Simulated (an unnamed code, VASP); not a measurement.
# Cross-check of CsSnI3 between VASP and the unnamed code

One calculation is typed for both programs; each brings its own data sets. How far apart do they land? The cell is taken from a series of runs on this material, whose earlier steps may have relaxed, scaled, displaced or heated it; both programs get it as it stands.

Calculated with the unnamed code; plane waves, with VASP 6.6.1 beside it; HSE06.

## (1) Starting point

Symmetry: P4/mmm, No. 123, tetragonal system. Conventional cell: a = 6.286 Å, b = 6.286 Å, c = 6.475 Å, α = 90.00°, β = 90.00°, γ = 90.00°. Nearest to Cs lie 12 I at 4.45 to 4.51 Å. Sn has 6 I at 3.14 to 3.24 Å nearest. Nearest to I lie 2 Sn at 3.14 Å and 4 Cs at 4.51 Å. Nearest to I lie 2 Sn at 3.24 Å and 4 Cs at 4.45 Å. Farther neighbours and most contacts between anions are not listed.

Structure file:

```xyz
5
Lattice="6.2862 0.0000 0.0000 0.0000 6.2862 0.0000 0.0000 0.0000 6.4748" Properties=species:S:1:pos:R:3 pbc="T T T"
Cs    3.1431    3.1431    3.2374
Sn    0.0000    0.0000    0.0000
I     3.1431    0.0000    0.0000
I     0.0000    0.0000    3.2374
I     0.0000    3.1431    0.0000
```

## (2) VASP: single point, HSE06

A single point takes one fixed geometry, so differences don't come from the geometry; what else differs is listed under the comparison.

Lines of VASP's logs that name or quote its potential files are left out.

The run reads the wave functions of an earlier VASP run, which isn't shown here.

INCAR

```
SYSTEM = CsSnI3
PREC = Accurate
ENCUT = 400
EDIFF = 1E-06
NELM = 100
ISMEAR = 0
SIGMA = 0.01
LREAL = .FALSE.
ALGO = Normal
LHFCALC = .TRUE.
AEXX = 0.25
GGA = PE
HFSCREEN = 0.208
LASPH = .TRUE.
NBANDS = 28
PRECFOCK = Fast
LORBIT = 11
LWAVE = .FALSE.
LCHARG = .FALSE.
ISIF = 2
```

POSCAR

```
CsSnI3
1.0
    6.2862280000      0.0000000000      0.0000000000
    0.0000000000      6.2862280000      0.0000000000
    0.0000000000      0.0000000000      6.4748148400
Cs Sn I
1 1 3
Direct
    0.5000000000      0.5000000000      0.5000000000
    0.0000000000      0.0000000000      0.0000000000
    0.5000000000      0.0000000000      0.0000000000
    0.0000000000      0.0000000000      0.5000000000
    0.0000000000      0.5000000000      0.0000000000
```

KPOINTS

```
Automatic mesh
0
Gamma
2 2 2
0 0 0
```

Potentials, in the order of the species: Cs_sv, Sn_d and I (PBE family, release 64).

On the command line:

```bash
> export OMP_NUM_THREADS=3
> mpirun -np 1 vasp_std
```

Numbers of over 12 decimals in the logs are rounded to 6 here.

The log of the run:

```text
[banner, memory and clock lines left out]
running    1 mpi-ranks, on    1 nodes
 distrk:  each k-point on    1 cores,    1 groups
 distr:  one band on    1 cores,    1 groups
 Offloading initialized ...    1 GPUs detected
 POSCAR found type information on POSCAR CsSnI
 POSCAR found :  3 types and       5 ions
 LDA part: xc-table for (Slater+PW92), standard interpolation
 found WAVECAR, reading the header
 POSCAR, INCAR and KPOINTS ok, starting setup
 FFT: planning ... GRIDC
 FFT: planning ... GRID_SOFT
 FFT: planning ... GRID
 reading WAVECAR
 the WAVECAR file was read successfully
 initial charge from wavefunction
 entering main loop
       N       E                     dE             d eps       ncg     rms          rms(c)
DAV:   1    -0.158467289106E+02   -0.15847E+02   -0.13877E+00   336   0.778E+00    0.613E+00
DAV:   2    -0.158563301400E+02   -0.96012E-02   -0.56997E-02   424   0.123E+00    0.377E+00
DAV:   3    -0.158523008735E+02    0.40293E-02   -0.41993E-03   460   0.343E-01    0.222E+00
DAV:   4    -0.158509819623E+02    0.13189E-02   -0.13862E-03   420   0.188E-01    0.131E+00
DAV:   5    -0.158506195093E+02    0.36245E-03   -0.41490E-04   452   0.107E-01    0.772E-01
DAV:   6    -0.158505085973E+02    0.11091E-03   -0.91912E-05   424   0.557E-02    0.449E-01
DAV:   7    -0.158504746153E+02    0.33982E-04   -0.28942E-05   444   0.314E-02    0.258E-01
DAV:   8    -0.158504660489E+02    0.85664E-05   -0.89126E-06   436   0.178E-02    0.147E-01
DAV:   9    -0.158504648163E+02    0.12326E-05   -0.31874E-06   392   0.105E-02    0.836E-02
DAV:  10    -0.158504651080E+02   -0.29168E-06   -0.95209E-07   272   0.635E-03
   1 F= -.15850465E+02 E0= -.15850465E+02  d E =-.131880E-19
```

From OUTCAR (step 2):

```text
ion  position               nearest neighbor table
   1  0.500  0.500  0.500-
   2  0.000  0.000  0.000-   3 3.14   5 3.14   5 3.14   3 3.14   4 3.24   4 3.24
   3  0.500  0.000  0.000-   2 3.14   2 3.14
   4  0.000  0.000  0.500-   2 3.24   2 3.24
   5  0.000  0.500  0.000-   2 3.14   2 3.14

  LATTYP: Found a simple tetragonal cell.
 ALAT       =     6.2862280000
 C/A-ratio  =     1.0300000000

 Subroutine GETGRP returns: Found 16 space group operations
 (whereof 16 operations were pure point group operations)

The static configuration has the point symmetry D_4h.

 Found      6 irreducible k-points:

   k-points           NKPTS =      6   k-points in BZ     NKDIM =      8   number of bands    NBANDS=     28

   dimension x,y,z NGX =    42 NGY =   42 NGZ =   42
   dimension x,y,z NGXF=    84 NGYF=   84 NGZF=   84

   ENCUT  =  400.0 eV  29.40 Ry    5.42 a.u.  10.25 10.25 10.56*2*pi/ulx,y,z

   NELECT =      44.0000    total number of electrons

 k-points in reciprocal lattice and weights: Automatic mesh
   0.00000000  0.00000000  0.00000000       0.125
   0.50000000  0.00000000  0.00000000       0.250
   0.50000000  0.50000000  0.00000000       0.125
   0.00000000  0.00000000  0.50000000       0.125
   0.50000000  0.00000000  0.50000000       0.250
   0.50000000  0.50000000  0.50000000       0.125

  exchange ACFDT corr.  =         0.00000000  see jH, gK, PRB 81, 115126

 average (electrostatic) potential at core
       1 -44.8529       2 -99.8851       3 -89.8876       4 -89.8298       5 -89.8876

 E-fermi :   1.7330

 k-point     1 :       0.0000    0.0000    0.0000
  band No.  band energies     occupation
    ...
     18      -0.5032      2.00000
     19      -0.5032      2.00000
     20      -0.3678      2.00000
     21      -0.3678      2.00000
     22      -0.3404      2.00000
     23       4.8422      0.00000
     24       5.8807      0.00000
     25       5.9469      0.00000
     26       6.1992      0.00000
     27       6.1992      0.00000
    ...

 k-point     2 :       0.5000    0.0000    0.0000
  band No.  band energies     occupation
    ...
     18      -0.7654      2.00000
     19      -0.6448      2.00000
     20      -0.4773      2.00000
     21      -0.4583      2.00000
     22       0.2229      2.00000
     23       3.4974      0.00000
     24       6.3288      0.00000
     25       6.3783      0.00000
     26       6.5672      0.00000
     27       6.8517      0.00000
    ...

 k-point     3 :       0.5000    0.5000    0.0000
  band No.  band energies     occupation
    ...
     18      -0.8079      2.00000
     19      -0.8079      2.00000
     20      -0.7541      2.00000
     21       0.0817      2.00000
     22       1.0462      2.00000
     23       3.1431      0.00000
     24       3.1431      0.00000
     25       5.9993      0.00000
     26       6.9092      0.00000
     27       7.1311      0.00000
    ...

  Total        1.1864041      1.1864041     -0.3556088      0.0000000     -0.0000000      0.0000000
  in kB        7.4290897      7.4290897     -2.2267706      0.0000000     -0.0000000      0.0000000
  external PRESSURE =       4.2104696 kB  Pullay stress =       0.0000000 kB

  energy-cutoff  :      400.00
  volume of cell :      255.86
      direct lattice vectors                 reciprocal lattice vectors
     6.286228000  0.000000000  0.000000000     0.159077908  0.000000000  0.000000000
     0.000000000  6.286228000  0.000000000     0.000000000  0.159077908  0.000000000
     0.000000000  0.000000000  6.474814840     0.000000000  0.000000000  0.154444571

 POSITION                                       TOTAL-FORCE (eV/Angst)
 -----------------------------------------------------------------------------------
      3.14311      3.14311      3.23741         0.000000      0.000000      0.000000
      0.00000      0.00000      0.00000         0.000000      0.000000      0.000000
      3.14311      0.00000      0.00000         0.000000      0.000000      0.000000
      0.00000      0.00000      3.23741         0.000000      0.000000      0.000000
      0.00000      3.14311      0.00000         0.000000      0.000000      0.000000
 -----------------------------------------------------------------------------------
    total drift:                               -0.000001      0.000002      0.000006

  FREE ENERGIE OF THE ION-ELECTRON SYSTEM (eV)
  ---------------------------------------------------
  free  energy   TOTEN  =       -15.8504651080 eV

  energy  without entropy=      -15.8504651080  energy(sigma->0) =      -15.85046511

 total charge
# of ion       s       p       d       tot
------------------------------------------
    1        2.142   4.742   0.008   6.891
    2        1.527   0.439   9.997  11.963
    3        1.498   2.905   0.006   4.409
    4        1.498   2.894   0.005   4.397
    5        1.498   2.905   0.006   4.409
--------------------------------------------------
tot          8.162  13.886  10.021  32.069

[... 3 further parts left out ...]
```

The run ends at a pressure of 0.42 GPa.

(Part 1 of 2 ends here.)

[Lines on the potential files, build, host, timing and source positions are cut from VASP's logs without a mark.]

[Logs are printed without paths, hosts, clocks, repeated set-up lines and the standing remarks that a program may print on its own settings, such as how far it seeks lower states.]

[Hosts, paths, dates, database ids (printed as entryN), source tags and the programs' standing remarks are cut or masked in the printed files.]

[VASP runs that did not converge can be left out without a line of their own.]
